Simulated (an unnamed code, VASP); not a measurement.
# SnS2 (Berndtite-2T): VASP beside the unnamed code, part 2 of 2

One calculation is typed for both programs; each brings its own data sets. How far apart do they land? The cell is taken from a series of runs on this material, whose earlier steps may have relaxed, scaled, displaced or heated it; both programs get it as it stands.

VASP 6.6.1 and the unnamed code.

So far: Starting point; VASP: zone-centre phonons, PBE with D3(BJ).

## Step 3: unnamed code: zone-centre phonons, PBE with D3(BJ)

Level of this step: the unnamed code beside VASP: Kohn-Sham DFT, plane waves, PBE with D3(BJ) (unnamed code).

The unnamed code runs on its PAW soft_1 files.

The same cell, functional and mesh now go to the unnamed code, which takes its cutoff from its data sets.

File input.yaml:

```yaml
crystal:
  lattice:
    - [3.6659045789, 0.0, 0.0]
    - [-1.8329522895, 3.1747664932, 0.0]
    - [0.0, 0.0, 5.7599979592]
  atoms:
    - { symbol: S, position: [0.3333333333, 0.6666666667, 0.2565970365] }
    - { symbol: S, position: [0.6666666667, 0.3333333333, 0.7434029635] }
    - { symbol: Sn, position: [0.0, 0.0, 0.0] }
kpoints:
  mp_grid: { grid: [12, 12, 8] }
hamiltonian:
  xc: pbe
  dispersion: d3bj
  pseudopotentials: { kind: paw, paw: { folder: soft_1 } }
scf:
  occupations: { method: fixed }
output:
  eigenvalues: true
phonons:
  method: dfpt
  dielectric: true
  rigid_motions: translations
```

Run with:

```bash
$ dft run input.yaml --threads 4 --pin off --max-ram 10240MiB --backend cpu --events-out ev --progress --plain --runs-dir out
```

Numbers of over 12 decimals in the logs are rounded to 6 here.

The program printed:

```text
Engine: dft, x86_64-unknown-linux-gnu
Pseudopotentials: kind: paw
Pseudopotential: S, paw, valence charge 6, recommended cutoff 420 eV (normal), soft_1/S.paw
Pseudopotential: Sn, paw, valence charge 14, recommended cutoff 420 eV (normal), soft_1/Sn.paw
Functional definition: PBE
  parameter kappa = 0.804
  parameter beta = 0.066725
  exchange = pbe_x(kappa = kappa, mu = beta*pi^2/3)
  correlation = pbe_c(beta = beta)
Crystal: 3 atoms, lattice volume = 67.037 Å³
Basis set: ecut = 420 eV, 1303 PW (Γ), exchange–correlation on 50×50×80 points (8 copies of the dense FFT grid, shifted against one another)
Bands: 17, of which v1, the nominal top of the filled ones, is band 13 counted from 1 (12 counted from 0)
Symmetry: 12 space group operations
k-points: 320 of 1152 (irreducible under 2 space group operations, time reversal used)
Non-local potential: S, projectors of the file, l = 0: 2, l = 1: 2, l = 2: 1
Non-local potential: Sn, projectors of the file, l = 0: 2, l = 1: 2, l = 2: 2, l = 3: 1
PAW form: soft (Blöchl's): semilocal exchange-correlation on the pseudo side does not see the compensation charge
PAW one-centre angular grid: S, 110 points (default); XC on 64 Gauss nodes
PAW one-centre angular grid: Sn, 590 points (default); XC on 64 Gauss nodes
Initial density: superposition of atomic densities (chi_scale 0.1, normalization cell, long waves kept (reshape's long-wave potential 0.07 eV rms))
Initial wavefunctions: pseudopotential atomic-orbital guess
Functional: x = pbe(κ = 0.804, μ = 0.219515), c = pbe(β = 0.066725)
SCF iter   1: F=—  HF=-7830.675057 eV  |F-HF|=—  |Δ(HF+E_count)|=         —  Δρ=3.23e-2  dr2=8.05e-1  ethr=3.10e-3  ⟨swp⟩=5.0  Hψ=26813  notcnv=0  defer=600
preconditioner: auto → Resta (q_TF=auto, 2.330 Å⁻¹)  ε∞=3.0  [insulator: Δε(μ)=1.352 eV  Ē_g=16.171 eV  n_scr=22 (ndim 8)  ℏωp=23.1 eV  f_vac=0.003  ε∞_Penn≈3.0]
SCF iter   2: F=—  HF=-7830.497137 eV  |F-HF|=—  |Δ(HF+E_count)|=   1.78e-1  Δρ=1.69e-2  dr2=1.83e-1  ethr=3.09e-3  ⟨swp⟩=2.0  Hψ=8494  notcnv=0  defer=562
SCF iter   3: F=—  HF=-7830.474950 eV  |F-HF|=—  |Δ(HF+E_count)|=   2.22e-2  Δρ=3.13e-3  dr2=5.25e-3  ethr=7.05e-4  ⟨swp⟩=2.0  Hψ=7712  notcnv=0  defer=634
SCF iter   4: F=—  HF=-7830.477223 eV  |F-HF|=—  |Δ(HF+E_count)|=   2.27e-3  Δρ=8.84e-4  dr2=1.01e-3  ethr=2.02e-5  ⟨swp⟩=3.6  Hψ=11452  notcnv=0  defer=633
SCF iter   5: F=—  HF=-7830.476959 eV  |F-HF|=—  |Δ(HF+E_count)|=   2.64e-4  Δρ=2.68e-4  dr2=7.96e-5  ethr=3.88e-6  ⟨swp⟩=3.0  Hψ=9904  notcnv=0  defer=635
SCF iter   6: F=—  HF=-7830.477028 eV  |F-HF|=—  |Δ(HF+E_count)|=   6.91e-5  Δρ=1.34e-4  dr2=2.75e-5  ethr=3.06e-7  ⟨swp⟩=2.4  Hψ=9126  notcnv=0  defer=635
SCF iter   7: F=—  HF=-7830.477023 eV  |F-HF|=—  |Δ(HF+E_count)|=   4.89e-6  Δρ=4.28e-5  dr2=1.68e-6  ethr=1.06e-7  ⟨swp⟩=2.0  Hψ=7021  notcnv=0  defer=186
SCF iter   8: F=—  HF=-7830.477024 eV  |F-HF|=—  |Δ(HF+E_count)|=   1.07e-7  Δρ=7.22e-6  dr2=4.43e-8  ethr=6.46e-9  ⟨swp⟩=3.0  Hψ=10742  notcnv=0  defer=13
SCF iter   9: F=—  HF=-7830.477024 eV  |F-HF|=—  |Δ(HF+E_count)|=   8.06e-8  Δρ=1.62e-6  dr2=2.46e-9  ethr=1.71e-10  ⟨swp⟩=2.9  Hψ=9892  notcnv=0  defer=14
SCF iter  10: F=-7830.477024 eV  HF=-7830.477024 eV  |F-HF|=1.02e-10  |Δ(HF+E_count)|=   5.19e-9  Δρ=2.54e-7  dr2=6.69e-11  ethr=1.00e-12  ⟨swp⟩=9.8  Hψ=44189  notcnv=0
SCF 1 converged in 10 iterations: F = -7830.477024 eV  dr2 = 6.69e-11
  greatest PAW one-centre occupation: 0.993 electrons in one spin orbital (limit 2), on the Sn atom at site 2 (counted from 0), in its partial waves of l = 2
DFPT response loops at Γ: preconditioner auto → Resta (q_TF=auto, 2.330 Å⁻¹)  ε∞=7.0 (no band partly filled); β = 1.00, the filter's whole step (`scf.mixing.beta` (0.50) is not read by the response loops at its default; to damp them type it under 1.00, their step now; it binds the ground state too); Broyden in place of MSR1
── the response to a field inside a basis, on 12×12×8 k-points: an SCF that follows is theirs, and a resumed run solves both again ──
Bands: 14, of which v1, the nominal top of the filled ones, is band 13 counted from 1 (12 counted from 0)
k-points: 312 of 1152 (irreducible under 4 space group operations)
Initial density: handed on by an earlier stage of this run
Initial wavefunctions: pseudopotential atomic-orbital guess (no wavefunctions were taken with the density)
Eigensolver: Dense (312 Hₖ)
SCF iter   1: F=—  HF=-7830.467559 eV  |F-HF|=—  |Δ(HF+E_count)|=         —  Δρ=1.09e-4  dr2=1.34e-6  ethr=1.00e-1
preconditioner: auto → Resta (q_TF=auto, 2.330 Å⁻¹)  ε∞=4.0  [insulator: Δε(μ)=1.214 eV  Ē_g=13.404 eV  n_scr=22 (ndim 8)  ℏωp=23.1 eV  f_vac=0.016  ε∞_Penn≈4.0]
SCF iter   2: F=—  HF=-7830.467562 eV  |F-HF|=—  |Δ(HF+E_count)|=   3.26e-6  Δρ=5.77e-5  dr2=4.30e-7  ethr=5.16e-9
SCF iter   3: F=-7830.467563 eV  HF=-7830.467563 eV  |F-HF|=1.16e-8  |Δ(HF+E_count)|=   1.35e-6  Δρ=7.16e-6  dr2=1.92e-8  ethr=1.65e-9
SCF 1 converged in 3 iterations: F = -7830.467563 eV  dr2 = 1.92e-8
DFPT response loops at Γ: mixed as the last ones told, above
SCF converged after 10 iterations
Free energy (F): -7830.477024 eV
Harris-Foulkes:  -7830.477024 eV  (|F-HF|=1.02e-10)
Internal energy: -7830.477024 eV  (E = F + TS)
E sigma→0 (E₀):  -7830.477024 eV
Fermi energy:    6.893029 eV
--- Per-component energies (eV) ---
  E_band       = -112.906815
  E_kinetic    = 379.380735
  E_local      = -1685.004135  (includes V_loc(G=0)·N_el)
  E_nonlocal   = 214.488408
  E_hartree    = 784.552900
  E_xc         = -302.559041
  E_vxc        = -244.413321  (∫ρ·V_xc dr)
  E_paw        = -5589.106124  (= ΣΔE_a)
  E_vpaw       = -346.464615  (= ΣTr[D̂ρ^β])
  E_aug_tail   = 0.000294  (compensation charges beyond the density's cutoff)
  E_ewald      = -1631.234618
  E_disp       = -0.995443  (pairwise vdW)
  E_smearing   = -0.000000  (= −TS)
  E_closure    = 0.000000  (closes the sum)
  Σ components = -7830.477024   (vs F -7830.477024, Δ=0.00e0)
--- Band table (eV; the first three rows and the last of 320) ---
  k-point 0: bands = [... 9 lower, 6.1044, 6.3292, 6.3292, 6.8872, 8.5533, 10.3475, 12.1551, 12.1551]
  k-point 1: bands = [... 9 lower, 6.0775, 6.3656, 6.3656, 6.5080, 8.8432, 10.3628, 12.1039, 12.1039]
  k-point 2: bands = [... 9 lower, 6.0314, 6.0314, 6.4349, 6.4349, 9.3241, 10.3972, 11.9854, 11.9854]
  k-point 319: bands = [... 9 lower, 3.1835, 3.9701, 6.2338, 6.3610, 9.5307, 11.9746, 12.5796, 13.4270]
--- Phonons (Γ-DFPT): 4 representative perturbations + reference, on 320 of 1152 k-points (Σ response iterations 12) ---
  k mesh reduced under 2 symmetry operations, with k and −k counted as one. Each operation leaves every solved perturbation unchanged. A smaller set is not considered because the run solves the response to a homogeneous field
  ASR residual: 8.824e-5 → 0.000e0 eV/Å²; symmetrization residual: 6.154e-6 eV/Å²
  pairwise dispersion correction: d3bj (s6 = 1.0, s8 = 0.7875, a1 = 0.4289, a2_bohr = 4.4407), with the weights of each atom's references fixed at the reference crystal's, and the forces and stress that the weights' published response gives there kept as a pressure on the atom's counted neighbours (hamiltonian.dispersion)
  ASR residual per site (eV/Å²): 4.93e-5 4.93e-5 8.82e-5
  Γ frequencies (cm⁻¹): 0.00 0.00 0.00 202.41 202.41 209.45 209.45 308.34 333.55
  ε∞ (high-frequency dielectric tensor):
        8.894704    -0.000000     0.000000
       -0.000000     8.894704    -0.000000
        0.000000    -0.000000     7.074044
  ε⁰ (static dielectric tensor: ions relaxed, cell fixed):
       19.445961    -0.000000     0.000000
       -0.000000    19.445961    -0.000000
        0.000000    -0.000000     7.715531
  ε⁰ − ε∞ (ionic part):
       10.551257    -0.000000     0.000000
       -0.000000    10.551257    -0.000000
        0.000000    -0.000000     0.641487
  softest optical mode at Γ: 202.41 cm⁻¹; the repairs (sum rule, projections) moved no ω² at Γ by more than (0.94 cm⁻¹)²
  Born effective charges Z* (e; rows j = field, columns β = displacement):
    site 0:
        -2.47581    0.00000   -0.00000
         0.00000   -2.47581    0.00000
        -0.00000    0.00000   -1.00599
    site 1:
        -2.47581    0.00000   -0.00000
         0.00000   -2.47581    0.00000
        -0.00000    0.00000   -1.00599
    site 2:
         4.95163   -0.00000    0.00000
        -0.00000    4.95163   -0.00000
         0.00000   -0.00000    2.01198
  Z* charge neutrality: 2.183e-3 e pre-enforcement
  solved inside a basis spanned on kpoints, on 12×12×8 k-points, its susceptibility summed on 20×20×12: ε∞ is read to err by 3.5e-2, Z* by 2.4e-2 e (field_mesh: kpoints solves on kpoints); Z* is corrected for what the basis lacks
  optical modes at Γ without the LO–TO term, one row a degenerate level:
      ω (cm⁻¹)  modes    IR ((D/Å)²/amu)
        202.41      2            27.1741
        209.45      2             0.0000
        308.34      1             0.0000
        333.55      1             2.2432
  optical modes at Γ + LO–TO along q̂ = [1.0000, 0.0000, 0.0000]:
      ω (cm⁻¹)  modes    IR ((D/Å)²/amu)
        202.41      1            13.5870
        209.45      2             0.0000
[...]
optical modes at Γ + LO–TO along q̂ = [0.0000, 1.0000, 0.0000]:
      ω (cm⁻¹)  modes    IR ((D/Å)²/amu)
[...]
209.45      2             0.0000
        299.28      1            13.5870
        308.34      1             0.0000
        333.55      1             2.2432
  optical modes at Γ + LO–TO along q̂ = [0.0000, 0.0000, 1.0000]:
      ω (cm⁻¹)  modes    IR ((D/Å)²/amu)
        202.41      2            27.1741
        209.45      2             0.0000
        308.34      1             0.0000
        348.35      1             2.2432
```

Elapsed: 5.1 min, on 4 threads of Intel Xeon at 2.50GHz (Skylake/Cascade Lake), shared host; peak memory 1.6 GiB.

Reading the cycles: dr2 is the Hartree energy of the density residual (eV), the measure of convergence; HF is the Harris–Foulkes estimate of the energy, which meets the free energy F at convergence.

## Step 4: Side by side

Known differences besides the potentials themselves: fixed occupations in the unnamed code, narrow Gaussian smearing in VASP; the cutoff is 420 eV in the unnamed code and 500 eV in VASP; the unnamed code takes the dispersion share of the force constants at frozen C6 weights, VASP differentiates the full forces; VASP uses finite displacements, the unnamed code perturbation theory. Total energies have different zeros and are not compared.

The two programs side by side:

```
                  quantity  unnamed  VASP  difference
optical mode 1 to 2 (cm⁻¹)   202.4  201.0     +0.70 %
optical mode 3 to 4 (cm⁻¹)   209.4  208.3     +0.54 %
     optical mode 5 (cm⁻¹)   308.3  308.5     -0.07 %
     optical mode 6 (cm⁻¹)   333.6  333.7     -0.06 %
```

Modes are paired by rising frequency, not by their patterns, so a pair may set unlike modes beside each other; they are those without the splitting of longitudinal modes.

## Step 5: Summary of results

| Item | Value |
| --- | --- |
| r.m.s. difference of the optical zone-centre modes, each program's sorted by frequency (zone-centre phonons, PBE with D3(BJ)) | 1.0 cm⁻¹ |
| difference in optical mode 1 to 2 (zone-centre phonons, PBE with D3(BJ)) | +0.7 % |

In words: The r.m.s. difference of the optical zone-centre modes, each program's sorted by frequency is 1.0 cm⁻¹ (zone-centre phonons, PBE with D3(BJ)). Among the rows given in per cent, the largest difference of the zone-centre phonons, PBE with D3(BJ) pair is in optical mode 1 to 2, +0.7 %. Such differences can come from data sets, numerical settings and the points named under the comparisons, not from the functional's error against experiment.

[Lines on the potential files, build, host, timing and source positions are cut from VASP's logs without a mark.]

[Logs are printed without paths, hosts, clocks, repeated set-up lines and the standing remarks that a program may print on its own settings, such as how far it seeks lower states.]

[Hosts, paths, dates, database ids (printed as entryN), source tags and the programs' standing remarks are cut or masked in the printed files.]

[VASP runs that did not converge can be left out without a line of their own.]
